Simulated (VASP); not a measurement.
# SrZn5 (P6/mmm) in VASP: single point with r2SCAN

Aim: the single point of SrZn5 with r2SCAN.

Program: VASP 6.6.1. These are calculated values, not measurements. Logs are shortened: lines on timing, memory, paths and dates and some standing lists are left out, and cuts for length are marked.

## (1) The cell of the first run

Symmetry: P6/mmm, No. 191, hexagonal system. The conventional cell has a = 5.486 Å, b = 5.486 Å, c = 4.199 Å, α = 90.00°, β = 90.00°, γ = 120.00°. Sr (site symmetry 6/mmm) has 18 Zn at 3.17 to 3.45 Å and 2 Sr at 4.20 Å within 4.2 Å. Zn (site symmetry -6m2) has 9 Zn at 2.63 to 3.17 Å and 3 Sr at 3.17 Å within 3.5 Å. Zn (site symmetry mmm) has 8 Zn at 2.63 to 2.74 Å and 4 Sr at 3.45 Å within 3.5 Å.

## (2) Single point, r2SCAN

POSCAR

```
SrZn5
1.0
    5.4862930000      0.0000000000      0.0000000000
   -2.7431460000      4.7512690000      0.0000000000
    0.0000000000      0.0000000000      4.1985550000
Sr Zn
1 5
Direct
    0.0000000000      0.0000000000      0.0000000000
    0.6666670000      0.3333330000      0.0000000000
    0.5000000000      0.0000000000      0.5000000000
    0.5000000000      0.5000000000      0.5000000000
    0.0000000000      0.5000000000      0.5000000000
    0.3333330000      0.6666670000      0.0000000000
```

INCAR.step1

```
SYSTEM = SrZn5
  ALGO = Normal
  EDIFF = 1E-4
  ENCUT = 520
  GGA = PE
  ISMEAR = 1
  LASPH = .TRUE.
  LCHARG = .FALSE.
  LREAL = .FALSE.
  LWAVE = .TRUE.
  NBANDS = 44
  NELM = 100
  PREC = Accurate
  SIGMA = 0.1
```

INCAR.step2

```
SYSTEM = SrZn5
  ALGO = Normal
  EDIFF = 1E-6
  ENCUT = 520
  ISIF = 2
  ISMEAR = 1
  ISTART = 1
  LASPH = .TRUE.
  LCHARG = .FALSE.
  LMIXTAU = .TRUE.
  LREAL = .FALSE.
  LWAVE = .FALSE.
  METAGGA = R2SCAN
  NBANDS = 44
  NELM = 100
  PREC = Accurate
  SIGMA = 0.1
```

KPOINTS

```
k-points
0
G
  5 5 5
  0 0 0
```

Potentials or basis: VASP PAW PBE potentials, release 64 (Sr_sv, Zn).

Started as:

```sh
$ cat potpaw_PBE.64/Sr_sv/POTCAR potpaw_PBE.64/Zn/POTCAR > POTCAR
$ cp INCAR.step1 INCAR
$ mpirun -np 1 vasp_std > vasp.out
$ cp INCAR.step2 INCAR
$ mpirun -np 1 vasp_std > vasp.out
```

OUTCAR:

```text
SYSTEM = SrZn5
   EDIFF = 1E-6
   ENCUT = 520
   ISIF = 2
   ISMEAR = 1
   ISTART = 1
   LASPH = .TRUE.
   LREAL = .FALSE.
   METAGGA = R2SCAN
   NELM = 100
   PREC = Accurate

 ion  position               nearest neighbor table
   1  0.000  0.000  0.000-   2 3.17   6 3.17   6 3.17   2 3.17   2 3.17   6 3.17   5 3.45   5 3.45
                             5 3.45   5 3.45   3 3.45   3 3.45   3 3.45   3 3.45   4 3.45   4 3.45
   2  0.667  0.333  0.000-   3 2.63   3 2.63   5 2.63   5 2.63   4 2.63   4 2.63   1 3.17   1 3.17
                             1 3.17
   3  0.500  0.000  0.500-   2 2.63   6 2.63   2 2.63   6 2.63   4 2.74   4 2.74   5 2.74   5 2.74
                             1 3.45   1 3.45   1 3.45   1 3.45
   4  0.500  0.500  0.500-   2 2.63   6 2.63   2 2.63   6 2.63   3 2.74   3 2.74   5 2.74   5 2.74
                             1 3.45   1 3.45   1 3.45   1 3.45
   5  0.000  0.500  0.500-   2 2.63   6 2.63   2 2.63   6 2.63   4 2.74   4 2.74   3 2.74   3 2.74
                             1 3.45   1 3.45   1 3.45   1 3.45
   6  0.333  0.667  0.000-   3 2.63   3 2.63   5 2.63   5 2.63   4 2.63   4 2.63   1 3.17   1 3.17
                             1 3.17

  LATTYP: Found a hexagonal cell.
 ALAT       =     5.4862930000
 C/A-ratio  =     0.7652808554

  Lattice vectors:

 A1 = (   5.4862930000,   0.0000000000,   0.0000000000)
 A2 = (  -2.7431460000,   4.7512690000,   0.0000000000)
 A3 = (   0.0000000000,   0.0000000000,   4.1985550000)

Analysis of symmetry for initial positions (statically):
=====================================================================
 Subroutine PRICEL returns:
 Original cell was already a primitive cell.

 Routine SETGRP: Setting up the symmetry group for a
 hexagonal supercell.

 Subroutine GETGRP returns: Found 24 space group operations
 (whereof 24 operations were pure point group operations)
 out of a pool of 24 trial point group operations.

The static configuration has the point symmetry D_6h.

Analysis of symmetry for dynamics (positions and initial velocities):
=====================================================================
 Subroutine PRICEL returns:
 Original cell was already a primitive cell.

 Routine SETGRP: Setting up the symmetry group for a
 hexagonal supercell.

 Subroutine GETGRP returns: Found 24 space group operations
 (whereof 24 operations were pure point group operations)
 out of a pool of 24 trial point group operations.

The dynamic configuration has the point symmetry D_6h.

 Subroutine INISYM returns: Found 24 space group operations
 (whereof 24 operations are pure point group operations),
 and found     1 'primitive' translations

----------------------------------------------------------------------------------------

                                     Primitive cell

  volume of cell :     109.4431

  direct lattice vectors                    reciprocal lattice vectors
     5.486293000  0.000000000  0.000000000     0.182272438  0.105235024  0.000000000
    -2.743146000  4.751269000  0.000000000     0.000000000  0.210470087  0.000000000
     0.000000000  0.000000000  4.198555000     0.000000000  0.000000000  0.238177182

  length of vectors
     5.486293000  5.486292654  4.198555000     0.210470074  0.210470087  0.238177182

  position of ions in fractional coordinates (direct lattice)
     0.000000000  0.000000000  0.000000000
     0.666667000  0.333333000  0.000000000
     0.500000000  0.000000000  0.500000000
     0.500000000  0.500000000  0.500000000
     0.000000000  0.500000000  0.500000000
     0.333333000  0.666667000  0.000000000

  ion indices of the primitive-cell ions
   primitive index   ion index
                 1           1
                 2           2
                 3           3
                 4           4
                 5           5
                 6           6

----------------------------------------------------------------------------------------

 KPOINTS: k-points

Automatic generation of k-mesh.
 Grid dimensions read from file:
 generate k-points for:    5    5    5

 Generating k-lattice:

  Cartesian coordinates                     Fractional coordinates (reciprocal lattice)
     0.036454488  0.021047005  0.000000000     0.200000000  0.000000000  0.000000000
     0.000000000  0.042094017  0.000000000     0.000000000  0.200000000  0.000000000
     0.000000000  0.000000000  0.047635436     0.000000000  0.000000000  0.200000000

  Length of vectors
     0.042094015  0.042094017  0.047635436

  Shift w.r.t. Gamma in fractional coordinates (k-lattice)
     0.000000000  0.000000000  0.000000000

 Subroutine IBZKPT returns following result:
 ===========================================

 Found     15 irreducible k-points:

 Following reciprocal coordinates:
            Coordinates               Weight
  0.000000  0.000000  0.000000      1.000000
  0.200000  0.000000  0.000000      6.000000
  0.400000 -0.000000  0.000000      6.000000
  0.200000  0.200000  0.000000      6.000000
  0.400000  0.200000  0.000000      6.000000
  0.000000  0.000000  0.200000      2.000000
  0.200000  0.000000  0.200000     12.000000
  0.400000 -0.000000  0.200000     12.000000
  0.200000  0.200000  0.200000     12.000000
  0.400000  0.200000  0.200000     12.000000
  0.000000  0.000000  0.400000      2.000000
  0.200000  0.000000  0.400000     12.000000
  0.400000 -0.000000  0.400000     12.000000
  0.200000  0.200000  0.400000     12.000000
  0.400000  0.200000  0.400000     12.000000
   k-points           NKPTS =     15   k-points in BZ     NKDIM =     15   number of bands    NBANDS=     44
   number of dos      NEDOS =    301   number of ions     NIONS =      6
   total plane-waves  NPLWV =  56448
   dimension x,y,z NGX =    42 NGY =   42 NGZ =   32
   dimension x,y,z NGXF=    84 NGYF=   84 NGZF=   64
   ions per type =               1   5
   NGX,Y,Z   is equivalent  to a cutoff of  12.73, 12.73, 12.67 a.u.
   NGXF,Y,Z  is equivalent  to a cutoff of  25.45, 25.45, 25.34 a.u.
 SYSTEM =  SrZn5
   PREC   = accura    normal or accurate (medium, high low for compatibility)
   ISTART =      1    job   : 0-new  1-cont  2-samecut
   ICHARG =      0    charge: 1-file 2-atom 10-const
   ISPIN  =      1    spin polarized calculation?
   LNONCOLLINEAR =      F non collinear calculations
   LSORBIT =      F    spin-orbit coupling
   LASPH  =      T    aspherical Exc in radial PAW
   ENCUT  =  520.0 eV  38.22 Ry    6.18 a.u.  10.20 10.20  7.81*2*pi/ulx,y,z
   NELM   =    100;   NELMIN=  2; NELMDL=  0     # of ELM steps
   EDIFF  = 0.1E-05   stopping-criterion for ELM
   LREAL  =      F    real-space projection
   EDIFFG = 0.1E-04   stopping-criterion for IOM
   NSW    =      0    number of steps for IOM
   IBRION =     -1    ionic relax: 0-MD 1-quasi-New 2-CG
   NFREE  =      0    steps in history (QN), initial steepest desc. (CG)
   ISIF   =      2    stress and relaxation
   ISYM   =      2    0-nonsym 1-usesym 2-fastsym
   POTIM  = 0.5000    time-step for ionic-motion
   TEBEG  =    0.0;   TEEND  =   0.0 temperature during run
   PSTRESS=    0.0 pullay stress
   NELECT =      70.0000    total number of electrons
   NUPDOWN=      -1.0000    fix difference up-down
   EMIN   =  10.00;   EMAX   =-10.00  energy-range for DOS
   EFERMI =   0.00;   METHOD = LEGACY
   ISMEAR =     1;   SIGMA  =   0.10  broadening in eV -4-tet -1-fermi 0-gaus
   EFERMI_NEDOS =   21; number of points for ismear=-14 and -15
   IALGO  =     38    algorithm
   IMIX   =      4    mixing-type and parameters
     AMIX     =   0.40;   BMIX     =  1.00
     AMIX_MAG =   1.60;   BMIX_MAG =  1.00
  volume/ion in A,a.u.               =      18.24       123.09
  Fermi-wavevector in a.u.,A,eV,Ry     =   1.410516  2.665489 27.069545  1.989555
  Thomas-Fermi vector in A             =   2.532462
   LORBIT       =      0    0 simple, 1 ext, 2 COOP (PROOUT), +10 PAW based schemes
   METAGGA = R2SCAN    functional components
   LHFCALC =     F    Hartree Fock is set to
   AEXX    =    0.0000 exact exchange contribution
   IVDW    =     0    specifies the selected vdW correction
   LEPSILON=     F    determine dielectric tensor
   LRPA    =     F    only Hartree local field effects (RPA)
 non-spin polarized calculation
 Methfessel and Paxton  Order N= 1 SIGMA  =   0.10
  energy-cutoff  :      520.00
  volume of cell :      109.44
 maximum number of plane-waves:      2968
 NGX is ok and might be reduce to    42
   NGX = 21   NGY = 21   NGZ = 15

 number of electron      69.9999969 magnetization

 Free energy of the ion-electron system (eV)
  ---------------------------------------------------
  ext. energy  EPLUGINS =         0.00000000
  ---------------------------------------------------
  free energy    TOTEN  =       -60.93346226 eV

  energy without entropy =      -60.93416649  energy(sigma->0) =      -60.93369700

 E-fermi :   2.5774     XC(G=0): -11.6485

 val. band max:        2.5522553601   @ k =   0.2000   0.0000   0.0000
 cond. band min:       2.6025443073   @ k =   0.2000   0.0000   0.2000
 fundamental gap:      0.0502889472
 Fermi energy:         2.5773717882

 k-point     1 :       0.0000    0.0000    0.0000
  band No.  band energies     occupation
      1     -33.7995      2.00000
      2     -15.3009      2.00000
      3     -15.3009      2.00000
      4     -15.1890      2.00000
      5      -7.0105      2.00000
      6      -5.5618      2.00000
[... 36 lines left out ...]
     43       8.6523      0.00000
     44       8.8870      0.00000

 k-point     2 :       0.2000    0.0000    0.0000
  band No.  band energies     occupation
      1     -33.7993      2.00000
      2     -15.3140      2.00000
      3     -15.3031      2.00000
      4     -15.1890      2.00000
      5      -6.7698      2.00000
      6      -5.4796      2.00000
[... 36 lines left out ...]
     43       8.8114      0.00000
     44       9.2975      0.00000

 k-point     3 :       0.4000   -0.0000    0.0000
  band No.  band energies     occupation
      1     -33.7990      2.00000
      2     -15.3347      2.00000
      3     -15.3067      2.00000
      4     -15.1888      2.00000
      5      -6.2413      2.00000
      6      -5.4356      2.00000
[... 553 lines left out ...]
     43       8.9656      0.00000
     44       9.6235      0.00000

 k-point    15 :       0.4000    0.2000    0.4000
  band No.  band energies     occupation
      1     -33.7930      2.00000
      2     -15.3169      2.00000
      3     -15.3081      2.00000
      4     -15.2954      2.00000
      5      -5.5488      2.00000
      6      -5.5296      2.00000
[... 36 lines left out ...]
     43       9.3070      0.00000
     44       9.5694      0.00000

------------------------ aborting loop because EDIFF is reached ----------------------------------------

  FORCE on cell =-STRESS in cart. coord.  units (eV):
  Direction    XX          YY          ZZ          XY          YZ          ZX
  --------------------------------------------------------------------------------------
  -------------------------------------------------------------------------------------
  Total        0.0468311      0.0468311      0.5661179      0.0000000      0.0000000     -0.0000000
  in kB        0.6855769      0.6855769      8.2876039      0.0000001      0.0000000     -0.0000000
  external PRESSURE =       3.2195859 kB  Pullay stress =       0.0000000 kB

 VOLUME and BASIS-vectors are now :
 -----------------------------------------------------------------------------
  energy-cutoff  :      520.00
  volume of cell :      109.44
      direct lattice vectors                 reciprocal lattice vectors
     5.486293000  0.000000000  0.000000000     0.182272438  0.105235024  0.000000000
    -2.743146000  4.751269000  0.000000000     0.000000000  0.210470087  0.000000000
     0.000000000  0.000000000  4.198555000     0.000000000  0.000000000  0.238177182

 POSITION                                       TOTAL-FORCE (eV/Angst)
 -----------------------------------------------------------------------------------
      0.00000      0.00000      0.00000        -0.000000      0.000000      0.000000
      2.74315      1.58375      0.00000        -0.000000      0.000000      0.000000
      2.74315      0.00000      2.09928        -0.000000      0.000000      0.000000
      1.37157      2.37563      2.09928         0.000000      0.000000      0.000000
     -1.37157      2.37563      2.09928         0.000000      0.000000      0.000000
     -0.00000      3.16751      0.00000         0.000000     -0.000000      0.000000
 -----------------------------------------------------------------------------------
    total drift:                               -0.000000      0.000000      0.000000

  FREE ENERGIE OF THE ION-ELECTRON SYSTEM (eV)
  ---------------------------------------------------
  free  energy   TOTEN  =       -60.9334622609 eV

  energy  without entropy=      -60.9341664857  energy(sigma->0) =      -60.93369700
```

It took 3.7 min on 1 thread of Intel Xeon Platinum 8375C at 2.90GHz (Ice Lake), shared host; peak memory 0.27 GiB.

Results:

```
Free energy            : -60.9335 eV
Pressure               : 0.3 GPa
Band gap on the k mesh : zero (bands 35 and 36 overlap by 1.71 eV)
```

Caveat: the PAW data sets were made with another functional, which shifts forces and pressure a little.

The gap in the log of VASP goes by the Fermi energy; the results here count the filled bands.